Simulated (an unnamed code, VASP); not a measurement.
# SnTe: VASP beside the unnamed code, part 2 of 2

Aim: how closely do two programs agree when they are given the same cell, functional and k mesh? The cell is taken from a series of runs on this material, whose earlier steps may have relaxed, scaled, displaced or heated it; both programs get it as it stands.

VASP 6.6.1 and the unnamed code.

So far: Starting point; VASP: zone-centre phonons, LDA.

## (3) the unnamed code: zone-centre phonons, LDA

Level of this step: the unnamed code beside VASP: Kohn-Sham DFT, plane waves, LDA (unnamed code).

The unnamed code runs on its PAW soft_1 files.

The same cell, functional (in two slightly different forms), mesh and smearing now go to the unnamed code, which takes its cutoff from its data sets.

input.yaml reads:

```yaml
crystal:
  lattice:
    - [-0.0504550368, 3.1059433603, 3.118189391]
    - [3.1059433603, -0.0504550368, 3.118189391]
    - [3.0554883235, 3.0554883235, 0.0]
  atoms:
    - { symbol: Sn, position: [0.0, 0.0, 0.0] }
    - { symbol: Te, position: [0.5, 0.5, 0.5] }
kpoints:
  mp_grid: { grid: [12, 12, 12] }
hamiltonian:
  xc: lda
  pseudopotentials: { kind: paw, paw: { folder: soft_1 }, xc_functional: pbe }
scf:
  occupations: { method: gaussian, width: 0.01 }
output:
  eigenvalues: true
phonons:
  method: dfpt
```

Launch:

```
$ dft run input.yaml --threads 4 --pin off --max-ram 10240MiB --backend cpu --events-out ev --progress --plain --runs-dir out
```

Numbers of over 12 decimals in the logs are rounded to 6 here.

The program printed:

```text
zone centre: on kpoints.mp_grid the ground state, and the responses unless they are solved on pairs of k-points, stand on 476 of the mesh's 1728 k-points, reduced under 4 symmetry operations, with k and −k counted as one. Each operation leaves every solved displacement unchanged or reverses it
Engine: dft, aarch64-unknown-linux-gnu
Pseudopotentials: kind: paw
Pseudopotential: Sn, paw, valence charge 14, recommended cutoff 420 eV (normal), soft_1/Sn.paw
Pseudopotential: Te, paw, valence charge 16, recommended cutoff 420 eV (normal), soft_1/Te.paw
Functional definition: SPW92
  exchange = slater_x
  correlation = pw_c
Crystal: 2 atoms, lattice volume = 60.146 Å³
Basis set: ecut = 420 eV, 1211 PW (Γ), exchange–correlation on 60×60×60 points (8 copies of the dense FFT grid, shifted against one another)
Bands: 19, of which v1, the nominal top of the filled ones, is band 15 counted from 1 (14 counted from 0)
Symmetry: 8 space group operations
k-points: 476 of 1728 (irreducible under 4 space group operations)
Non-local potential: Sn, projectors of the file, l = 0: 2, l = 1: 2, l = 2: 2, l = 3: 1
Non-local potential: Te, projectors of the file, l = 0: 2, l = 1: 2, l = 2: 2, l = 3: 1
PAW form: soft (Blöchl's): semilocal exchange-correlation on the pseudo side does not see the compensation charge
PAW frozen core: Sn, regenerated for the run's functional, and the local potential with it (the file was generated under x = pbe(κ = 0.804, μ = 0.219515), c = pbe(β = 0.066725))
PAW frozen core: Te, regenerated for the run's functional, and the local potential with it (the file was generated under x = pbe(κ = 0.804, μ = 0.219515), c = pbe(β = 0.066725))
PAW one-centre angular grid: Sn, 590 points (default); XC on 64 Gauss nodes
PAW one-centre angular grid: Te, 590 points (default); XC on 64 Gauss nodes
Initial density: superposition of atomic densities (chi_scale 0.1, normalization cell, long waves kept (reshape's long-wave potential 0.00 eV rms))
Initial wavefunctions: pseudopotential atomic-orbital guess
Functional: x = slater, c = lda
SCF iter   1: F=—  HF=-12707.419570 eV  |F-HF|=—  |Δ(HF+E_count)|=         —  Δρ=1.08e-2  dr2=7.27e-2  ethr=3.10e-3  ⟨swp⟩=7.6  Hψ=54937  notcnv=0
preconditioner: auto → none  [insulator: Δε(μ)=0.063 eV  Ē_g=8.878 eV  σ=0.010 eV  W_gap=1.00  n_scr=14 (ndim 8)  ℏωp=15.1 eV  f_vac=0.000  D(μ)=0.00/eV (n_scr^D=0)  ε∞_Penn≈3.9]
SCF iter   2: F=—  HF=-12707.407582 eV  |F-HF|=—  |Δ(HF+E_count)|=   1.20e-2  Δρ=5.09e-3  dr2=1.73e-2  ethr=2.42e-4  ⟨swp⟩=2.1  Hψ=15198  notcnv=0
SCF iter   3: F=—  HF=-12707.405929 eV  |F-HF|=—  |Δ(HF+E_count)|=   1.65e-3  Δρ=3.68e-4  dr2=5.93e-5  ethr=5.75e-5  ⟨swp⟩=2.6  Hψ=13132  notcnv=0
SCF iter   4: F=—  HF=-12707.405948 eV  |F-HF|=—  |Δ(HF+E_count)|=   1.89e-5  Δρ=1.17e-4  dr2=3.26e-6  ethr=1.98e-7  ⟨swp⟩=2.0  Hψ=17113  notcnv=0
SCF iter   5: F=—  HF=-12707.405950 eV  |F-HF|=—  |Δ(HF+E_count)|=   1.55e-6  Δρ=3.31e-5  dr2=5.84e-7  ethr=1.09e-8  ⟨swp⟩=2.0  Hψ=13800  notcnv=0
SCF iter   6: F=—  HF=-12707.405949 eV  |F-HF|=—  |Δ(HF+E_count)|=   3.69e-7  Δρ=4.33e-6  dr2=6.05e-9  ethr=1.95e-9  ⟨swp⟩=2.0  Hψ=13783  notcnv=0
SCF iter   7: F=—  HF=-12707.405949 eV  |F-HF|=—  |Δ(HF+E_count)|=   2.73e-9  Δρ=5.27e-7  dr2=1.20e-10  ethr=2.02e-11  ⟨swp⟩=2.8  Hψ=17405  notcnv=0
SCF iter   8: F=-12707.405949 eV  HF=-12707.405949 eV  |F-HF|=1.82e-12  |Δ(HF+E_count)|=  5.46e-12  Δρ=7.01e-8  dr2=2.75e-12  ethr=1.00e-12  ⟨swp⟩=7.3  Hψ=48156  notcnv=0
SCF 1 converged in 8 iterations: F = -12707.405949 eV  dr2 = 2.75e-12
  greatest PAW one-centre occupation: 0.999 electrons in one spin orbital (limit 2), on the Te atom at site 1 (counted from 0), in its partial waves of l = 2
DFPT response loops at Γ: preconditioner auto → Resta (q_TF=auto, 2.430 Å⁻¹)  ε∞=29.5 (no band partly filled); β = 1.00, the filter's whole step (`scf.mixing.beta` (0.50) is not read by the response loops at its default; to damp them type it under 1.00, their step now; it binds the ground state too); Broyden in place of MSR1
SCF converged after 8 iterations
Free energy (F): -12707.405949 eV
Harris-Foulkes:  -12707.405949 eV  (|F-HF|=1.82e-12)
Internal energy: -12707.405949 eV  (E = F + TS)
E sigma→0 (E₀):  -12707.405949 eV
Fermi energy:    9.982353 eV
--- Per-component energies (eV) ---
  E_band       = -345.223498
  E_kinetic    = 342.110841
  E_local      = -2631.821915  (includes V_loc(G=0)·N_el)
  E_nonlocal   = 221.453028
  E_hartree    = 1314.942377
  E_xc         = -247.770823
  E_vxc        = -184.542442  (∫ρ·V_xc dr)
  E_paw        = -8743.103500  (= ΣΔE_a)
  E_vpaw       = -722.308093  (= ΣTr[D̂ρ^β])
  E_aug_tail   = 0.000347  (compensation charges beyond the density's cutoff)
  E_ewald      = -2964.319837
  E_core_change = 1.103533  (= ΣΔE_core)
  E_smearing   = -0.000000  (= −TS)
  E_closure    = -0.000000  (closes the sum)
  Σ components = -12707.405949   (vs F -12707.405949, Δ=0.00e0)
--- Band table (eV; the first three rows and the last of 476) ---
  k-point 0: bands = [... 11 lower, 5.2756, 7.5808, 7.7769, 7.9007, 13.2794, 13.3397, 13.4395, 14.5452]
  k-point 1: bands = [... 11 lower, 4.9112, 7.5944, 7.8171, 8.1183, 12.9416, 12.9828, 13.0572, 14.7001]
  k-point 2: bands = [... 11 lower, 4.1122, 7.6391, 7.8429, 8.5828, 12.2177, 12.2692, 12.2849, 14.7184]
  k-point 475: bands = [... 11 lower, 3.3722, 4.1442, 5.9016, 6.2541, 12.0473, 14.9757, 15.1000, 16.5173]
--- Phonons (Γ-DFPT): 4 representative perturbations + reference, on 476 of 1728 k-points (Σ response iterations 12) ---
  k mesh reduced under 4 symmetry operations, with k and −k counted as one. Each operation leaves every solved displacement unchanged or reverses it
  ASR residual: 1.248e-4 → 0.000e0 eV/Å²; symmetrization residual: 1.099e-5 eV/Å²
  ASR residual per site (eV/Å²): 1.25e-4 1.93e-5
  Γ frequencies (cm⁻¹): 0.00 0.00 0.00 23.58 31.39 45.68
  non-analytic LO–TO correction: not included (Born effective charges unavailable; polar crystals: no LO–TO splitting at Γ)
```

Wall time 59 s (4 threads of Arm Neoverse V1, shared host); peak memory 1.6 GiB.

## (4) Comparison

Known differences besides the potentials themselves: the data sets hold 30 valence electrons in the unnamed code (on its PAW soft_1 files) and 20 in VASP; the cutoff is 420 eV in the unnamed code and 500 eV in VASP; VASP's log shows a relativistic correction to its local exchange, the unnamed code's none. Total energies have different zeros and are not compared.

Compared:

```csv
quantity,unnamed code,VASP,difference
optical mode 1 (cm⁻¹),23.6,29.8,-6.2
optical mode 2 (cm⁻¹),31.4,35.9,-4.5
optical mode 3 (cm⁻¹),45.7,48.3,-2.7
```

Modes are paired by rising frequency, not by their patterns, so a pair may set unlike modes beside each other; they are those without the splitting of longitudinal modes.

## (5) Results

| Property | Result |
| --- | --- |
| r.m.s. difference of the optical zone-centre modes, each program's sorted by frequency (zone-centre phonons, LDA) | 4.7 cm⁻¹ |

In words: The r.m.s. difference of the optical zone-centre modes, each program's sorted by frequency is 4.7 cm⁻¹ (zone-centre phonons, LDA). The data sets hold unlike numbers of valence electrons (30 in the unnamed code and 20 in VASP), so part of the differences may come from the potentials. Such differences can come from data sets, numerical settings and the points named under the comparisons, not from the functional's error against experiment.

[Lines on the potential files, build, host, timing and source positions are cut from VASP's logs without a mark.]

[Logs are printed without paths, hosts, clocks, repeated set-up lines and the standing remarks that a program may print on its own settings, such as how far it seeks lower states.]

[Hosts, paths, dates, database ids (printed as entryN), source tags and the programs' standing remarks are cut or masked in the printed files.]

[VASP runs that did not converge can be left out without a line of their own.]
